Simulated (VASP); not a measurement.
# PtPb (P6_3/mmc) in VASP: further runs

The runs below take PtPb through single point, relaxation of cell and atoms, with PBEsol.

All numbers are computed with VASP 6.6.1; they aren't measurements. Logs are shortened: lines on timing, memory, paths and dates and some standing lists are left out, and cuts for length are marked.

## 1. The structure

Symmetry: P6_3/mmc, No. 194, hexagonal system. The conventional cell has a = 3.743 Å, b = 3.743 Å, c = 7.266 Å, α = 90.00°, β = 90.00°, γ = 120.00°. Pt (site symmetry -6m2) is surrounded by 6 Pb at 2.82 Å. Pb (site symmetry -3m) has 6 Pt at 2.82 Å as nearest neighbours.

## 2. Single point, PBEsol

The input, INCAR:

```
SYSTEM = PtPb
PREC     = Accurate       ! precision mode
ENCUT    = 520            ! plane-wave cutoff, eV
EDIFF    = 1E-6           ! SCF threshold, eV
ISMEAR   = 0              ! smearing method
SIGMA    = 0.1            ! smearing width, eV
LREAL    = .False.        ! projectors in reciprocal space
LASPH    = .True.         ! aspherical terms in the spheres
NELM     = 100            ! most SCF steps
ALGO     = Normal         ! electronic algorithm
ISIF     = 2              ! what is computed and relaxed
LWAVE    = .False.        ! write WAVECAR
LCHARG   = .True.         ! write CHGCAR
GGA      = PS             ! functional
LELF     = .True.         ! ELF
LVHAR    = .True.       
NBANDS   = 32             ! bands
```

The input, KPOINTS:

```
regular mesh
0
Gamma
  12 12 6
  0 0 0
```

The input, POSCAR:

```
PtPb
1.0
    3.7431329980      0.0000000000      0.0000000000
   -1.8715664990      3.2416482660      0.0000000000
    0.0000000000      0.0000000000      7.2661394840
Pt Pb
2 2
Direct
    0.3333333333      0.6666666667      0.2500000000
    0.6666666667      0.3333333333      0.7500000000
    0.0000000000      0.0000000000      0.0000000000
    0.0000000000      0.0000000000      0.5000000000
```

Potentials or basis: VASP PAW PBE potentials, release 64 (Pt, Pb_d).

Command:

```sh
$ cat potpaw_PBE.64/Pt/POTCAR potpaw_PBE.64/Pb_d/POTCAR > POTCAR
$ mpirun -np 1 vasp_std > vasp.out
```

OUTCAR:

```text
SYSTEM = PtPb
   PREC = Accurate
   ENCUT = 520
   EDIFF = 1E-6
   ISMEAR = 0
   LREAL = .False.
   LASPH = .True.
   NELM = 100
   ISIF = 2
   GGA = PS

 ion  position               nearest neighbor table
   1  0.333  0.667  0.250-   3 2.82   4 2.82   3 2.82   4 2.82   3 2.82   4 2.82
   2  0.667  0.333  0.750-   3 2.82   4 2.82   3 2.82   4 2.82   3 2.82   4 2.82
   3  0.000  0.000  0.000-   1 2.82   2 2.82   1 2.82   2 2.82   2 2.82   1 2.82   4 3.63   4 3.63

   4  0.000  0.000  0.500-   1 2.82   2 2.82   1 2.82   2 2.82   2 2.82   1 2.82   3 3.63   3 3.63

  LATTYP: Found a hexagonal cell.
 ALAT       =     3.7431329980
 C/A-ratio  =     1.9411919074

  Lattice vectors:

 A1 = (   3.7431329980,   0.0000000000,   0.0000000000)
 A2 = (  -1.8715664990,   3.2416482660,   0.0000000000)
 A3 = (   0.0000000000,   0.0000000000,   7.2661394840)

Analysis of symmetry for initial positions (statically):
=====================================================================
 Subroutine PRICEL returns:
 Original cell was already a primitive cell.

 Routine SETGRP: Setting up the symmetry group for a
 hexagonal supercell.

 Subroutine GETGRP returns: Found 24 space group operations
 (whereof 12 operations were pure point group operations)
 out of a pool of 24 trial point group operations.

The static configuration has the point symmetry D_3d.
 The point group associated with its full space group is D_6h.

Analysis of symmetry for dynamics (positions and initial velocities):
=====================================================================
 Subroutine PRICEL returns:
 Original cell was already a primitive cell.

 Routine SETGRP: Setting up the symmetry group for a
 hexagonal supercell.

 Subroutine GETGRP returns: Found 24 space group operations
 (whereof 12 operations were pure point group operations)
 out of a pool of 24 trial point group operations.

The dynamic configuration has the point symmetry D_3d.
 The point group associated with its full space group is D_6h.

 Subroutine INISYM returns: Found 24 space group operations
 (whereof 12 operations are pure point group operations),
 and found     1 'primitive' translations

----------------------------------------------------------------------------------------

                                     Primitive cell

  volume of cell :      88.1668

  direct lattice vectors                    reciprocal lattice vectors
     3.743132998  0.000000000  0.000000000     0.267155883  0.154242521  0.000000000
    -1.871566499  3.241648266  0.000000000     0.000000000  0.308485042  0.000000000
     0.000000000  0.000000000  7.266139484     0.000000000  0.000000000  0.137624663

  length of vectors
     3.743132998  3.743132998  7.266139484     0.308485042  0.308485042  0.137624663

  position of ions in fractional coordinates (direct lattice)
     0.333333333  0.666666667  0.250000000
     0.666666667  0.333333333  0.750000000
     0.000000000  0.000000000  0.000000000
     0.000000000  0.000000000  0.500000000

  ion indices of the primitive-cell ions
   primitive index   ion index
                 1           1
                 2           2
                 3           3
                 4           4

----------------------------------------------------------------------------------------

 KPOINTS: regular mesh

Automatic generation of k-mesh.
 Grid dimensions read from file:
 generate k-points for:   12   12    6

 Generating k-lattice:

  Cartesian coordinates                     Fractional coordinates (reciprocal lattice)
     0.022262990  0.012853543  0.000000000     0.083333333  0.000000000  0.000000000
     0.000000000  0.025707087  0.000000000     0.000000000  0.083333333  0.000000000
     0.000000000  0.000000000  0.022937444     0.000000000  0.000000000  0.166666667

  Length of vectors
     0.025707087  0.025707087  0.022937444

  Shift w.r.t. Gamma in fractional coordinates (k-lattice)
     0.000000000  0.000000000  0.000000000

 Subroutine IBZKPT returns following result:
 ===========================================

 Found     76 irreducible k-points:

 Following reciprocal coordinates:
            Coordinates               Weight
  0.000000  0.000000  0.000000      1.000000
  0.083333  0.000000  0.000000      6.000000
  0.166667 -0.000000  0.000000      6.000000
  0.250000 -0.000000  0.000000      6.000000
  0.333333  0.000000  0.000000      6.000000
  0.416667 -0.000000  0.000000      6.000000
[... 16 lines left out ...]
  0.250000 -0.000000  0.166667     12.000000
  0.333333  0.000000  0.166667     12.000000
 [... further k-points ...]
   k-points           NKPTS =     76   k-points in BZ     NKDIM =     76   number of bands    NBANDS=     32
   number of dos      NEDOS =    301   number of ions     NIONS =      4
   total plane-waves  NPLWV =  42336
   dimension x,y,z NGX =    28 NGY =   28 NGZ =   54
   dimension x,y,z NGXF=    56 NGYF=   56 NGZF=  108
   ions per type =               2   2
   NGX,Y,Z   is equivalent  to a cutoff of  12.44, 12.44, 12.35 a.u.
   NGXF,Y,Z  is equivalent  to a cutoff of  24.87, 24.87, 24.71 a.u.
 SYSTEM =  PtPb
   PREC   = accura    normal or accurate (medium, high low for compatibility)
   ISTART =      0    job   : 0-new  1-cont  2-samecut
   ICHARG =      2    charge: 1-file 2-atom 10-const
   ISPIN  =      1    spin polarized calculation?
   LNONCOLLINEAR =      F non collinear calculations
   LSORBIT =      F    spin-orbit coupling
   LASPH  =      T    aspherical Exc in radial PAW
   ENCUT  =  520.0 eV  38.22 Ry    6.18 a.u.   6.96  6.96 13.51*2*pi/ulx,y,z
   NELM   =    100;   NELMIN=  2; NELMDL= -5     # of ELM steps
   EDIFF  = 0.1E-05   stopping-criterion for ELM
   LREAL  =      F    real-space projection
   EDIFFG = 0.1E-04   stopping-criterion for IOM
   NSW    =      0    number of steps for IOM
   IBRION =     -1    ionic relax: 0-MD 1-quasi-New 2-CG
   NFREE  =      0    steps in history (QN), initial steepest desc. (CG)
   ISIF   =      2    stress and relaxation
   ISYM   =      2    0-nonsym 1-usesym 2-fastsym
   POTIM  = 0.5000    time-step for ionic-motion
   TEBEG  =    0.0;   TEEND  =   0.0 temperature during run
   PSTRESS=    0.0 pullay stress
   NELECT =      48.0000    total number of electrons
   NUPDOWN=      -1.0000    fix difference up-down
   EMIN   =  10.00;   EMAX   =-10.00  energy-range for DOS
   EFERMI =   0.00;   METHOD = LEGACY
   ISMEAR =     0;   SIGMA  =   0.10  broadening in eV -4-tet -1-fermi 0-gaus
   EFERMI_NEDOS =   21; number of points for ismear=-14 and -15
   IALGO  =     38    algorithm
   IMIX   =      4    mixing-type and parameters
     AMIX     =   0.40;   BMIX     =  1.00
     AMIX_MAG =   1.60;   BMIX_MAG =  1.00
  volume/ion in A,a.u.               =      22.04       148.74
  Fermi-wavevector in a.u.,A,eV,Ry     =   1.336761  2.526111 24.312642  1.786929
  Thomas-Fermi vector in A             =   2.465362
   LORBIT       =      0    0 simple, 1 ext, 2 COOP (PROOUT), +10 PAW based schemes
   GGA     = PS    functional components
   LHFCALC =     F    Hartree Fock is set to
   AEXX    =    0.0000 exact exchange contribution
   IVDW    =     0    specifies the selected vdW correction
   LEPSILON=     F    determine dielectric tensor
   LRPA    =     F    only Hartree local field effects (RPA)
 non-spin polarized calculation
 Gauss-broadening in eV      SIGMA  =   0.10
  energy-cutoff  :      520.00
  volume of cell :       88.17
 maximum number of plane-waves:      2392
 NGX is ok and might be reduce to    28
   NGX = 13   NGY = 13   NGZ = 27

 number of electron      48.0000006 magnetization

 Free energy of the ion-electron system (eV)
  ---------------------------------------------------
  ext. energy  EPLUGINS =         0.00000000
  ---------------------------------------------------
  free energy    TOTEN  =       -21.52104992 eV

  energy without entropy =      -21.51018754  energy(sigma->0) =      -21.51561873

 E-fermi :   8.2968     XC(G=0): -11.5911

 val. band max:        8.2860851887   @ k =   0.0833   0.0833   0.3333
 cond. band min:       8.3242484368   @ k =   0.2500   0.0833   0.3333
 fundamental gap:      0.0381632481
 Fermi energy:         8.2968027632

 k-point     1 :       0.0000    0.0000    0.0000
  band No.  band energies     occupation
      1      -8.5217      2.00000
      2      -8.4722      2.00000
      3      -8.4722      2.00000
      4      -8.4432      2.00000
      5      -8.4432      2.00000
      6      -8.3783      2.00000
[... 24 lines left out ...]
     31      16.8648      0.00000
     32      16.8648      0.00000

 k-point     2 :       0.0833    0.0000    0.0000
  band No.  band energies     occupation
      1      -8.5159      2.00000
      2      -8.4706      2.00000
      3      -8.4633      2.00000
      4      -8.4497      2.00000
      5      -8.4381      2.00000
      6      -8.3820      2.00000
[... 24 lines left out ...]
     31      16.7003      0.00000
     32      17.2403      0.00000

 k-point     3 :       0.1667   -0.0000    0.0000
  band No.  band energies     occupation
      1      -8.5041      2.00000
      2      -8.4674      2.00000
      3      -8.4652      2.00000
      4      -8.4408      2.00000
      5      -8.4277      2.00000
      6      -8.3900      2.00000
[... 24 lines left out ...]
     31      16.7903      0.00000
     32      16.8908      0.00000

 k-point     4 :       0.2500   -0.0000    0.0000
  band No.  band energies     occupation
      1      -8.5103      2.00000
      2      -8.4709      2.00000
      3      -8.4647      2.00000
      4      -8.4196      2.00000
      5      -8.4164      2.00000
      6      -8.3945      2.00000
[... 24 lines left out ...]
     31      16.2996      0.00000
     32      16.7154      0.00000

 k-point     5 :       0.3333    0.0000    0.0000
  band No.  band energies     occupation
      1      -8.5340      2.00000
      2      -8.4701      2.00000
      3      -8.4634      2.00000
      4      -8.4153      2.00000
      5      -8.4019      2.00000
      6      -8.3877      2.00000
[... 584 lines left out ...]
     31      16.5174      0.00000
     32      16.9856      0.00000

 k-point    22 :       0.1667   -0.0000    0.1667
  band No.  band energies     occupation
      1      -8.4918      2.00000
      2      -8.4676      2.00000
      3      -8.4619      2.00000
      4      -8.4395      2.00000
      5      -8.4276      2.00000
      6      -8.3863      2.00000
[... 24 lines left out ...]
     31      16.5328      0.00000
     32      16.8993      0.00000

 k-point    23 :       0.2500   -0.0000    0.1667
  band No.  band energies     occupation
      1      -8.5045      2.00000
      2      -8.4673      2.00000
      3      -8.4590      2.00000
      4      -8.4190      2.00000
      5      -8.4156      2.00000
      6      -8.3903      2.00000
[... 24 lines left out ...]
     31      16.1563      0.00000
     32      17.0377      0.00000

 k-point    24 :       0.3333    0.0000    0.1667
  band No.  band energies     occupation
      1      -8.5282      2.00000
      2      -8.4679      2.00000
      3      -8.4583      2.00000
      4      -8.4140      2.00000
      5      -8.4024      2.00000
      6      -8.3815      2.00000
[... 24 lines left out ...]
     31      15.8618      0.00000
     32      16.8742      0.00000

 [... further k-points ...]
[... 5 lines left out ...]
  --------------------------------------------------------------------------------------
  -------------------------------------------------------------------------------------
  Total       -0.0067689     -0.0067689     -0.0119274      0.0000000     -0.0000000     -0.0000000
  in kB       -0.1230056     -0.1230056     -0.2167457      0.0000000     -0.0000000     -0.0000000
  external PRESSURE =      -0.1542523 kB  Pullay stress =       0.0000000 kB

 VOLUME and BASIS-vectors are now :
 -----------------------------------------------------------------------------
  energy-cutoff  :      520.00
  volume of cell :       88.17
      direct lattice vectors                 reciprocal lattice vectors
     3.743132998  0.000000000  0.000000000     0.267155883  0.154242521  0.000000000
    -1.871566499  3.241648266  0.000000000     0.000000000  0.308485042  0.000000000
     0.000000000  0.000000000  7.266139484     0.000000000  0.000000000  0.137624663

 POSITION                                       TOTAL-FORCE (eV/Angst)
 -----------------------------------------------------------------------------------
     -0.00000      2.16110      1.81653         0.000000     -0.000000      0.000000
      1.87157      1.08055      5.44960        -0.000000      0.000000      0.000000
      0.00000      0.00000      0.00000        -0.000000      0.000000      0.000000
      0.00000      0.00000      3.63307        -0.000000      0.000000      0.000000
 -----------------------------------------------------------------------------------
    total drift:                                0.000000     -0.000000      0.000000

  FREE ENERGIE OF THE ION-ELECTRON SYSTEM (eV)
  ---------------------------------------------------
  free  energy   TOTEN  =       -21.5210499222 eV

  energy  without entropy=      -21.5101875426  energy(sigma->0) =      -21.51561873
```

It took 2 min on 1 thread of AMD EPYC 7R43 (Zen 3), shared host; peak memory 0.29 GiB.

Results:

```yaml
Free_energy: -21.5210 eV
Pressure: 0.0 GPa
Band_gap_on_the_k_mesh: none (metal or under the smearing width)
```

Caveat: the PAW data sets were made with another functional, which shifts forces and pressure a little. The run has no spin-orbit coupling, so splittings on Pb, Pt are missing.

(Part 1 of 2 ends here.)
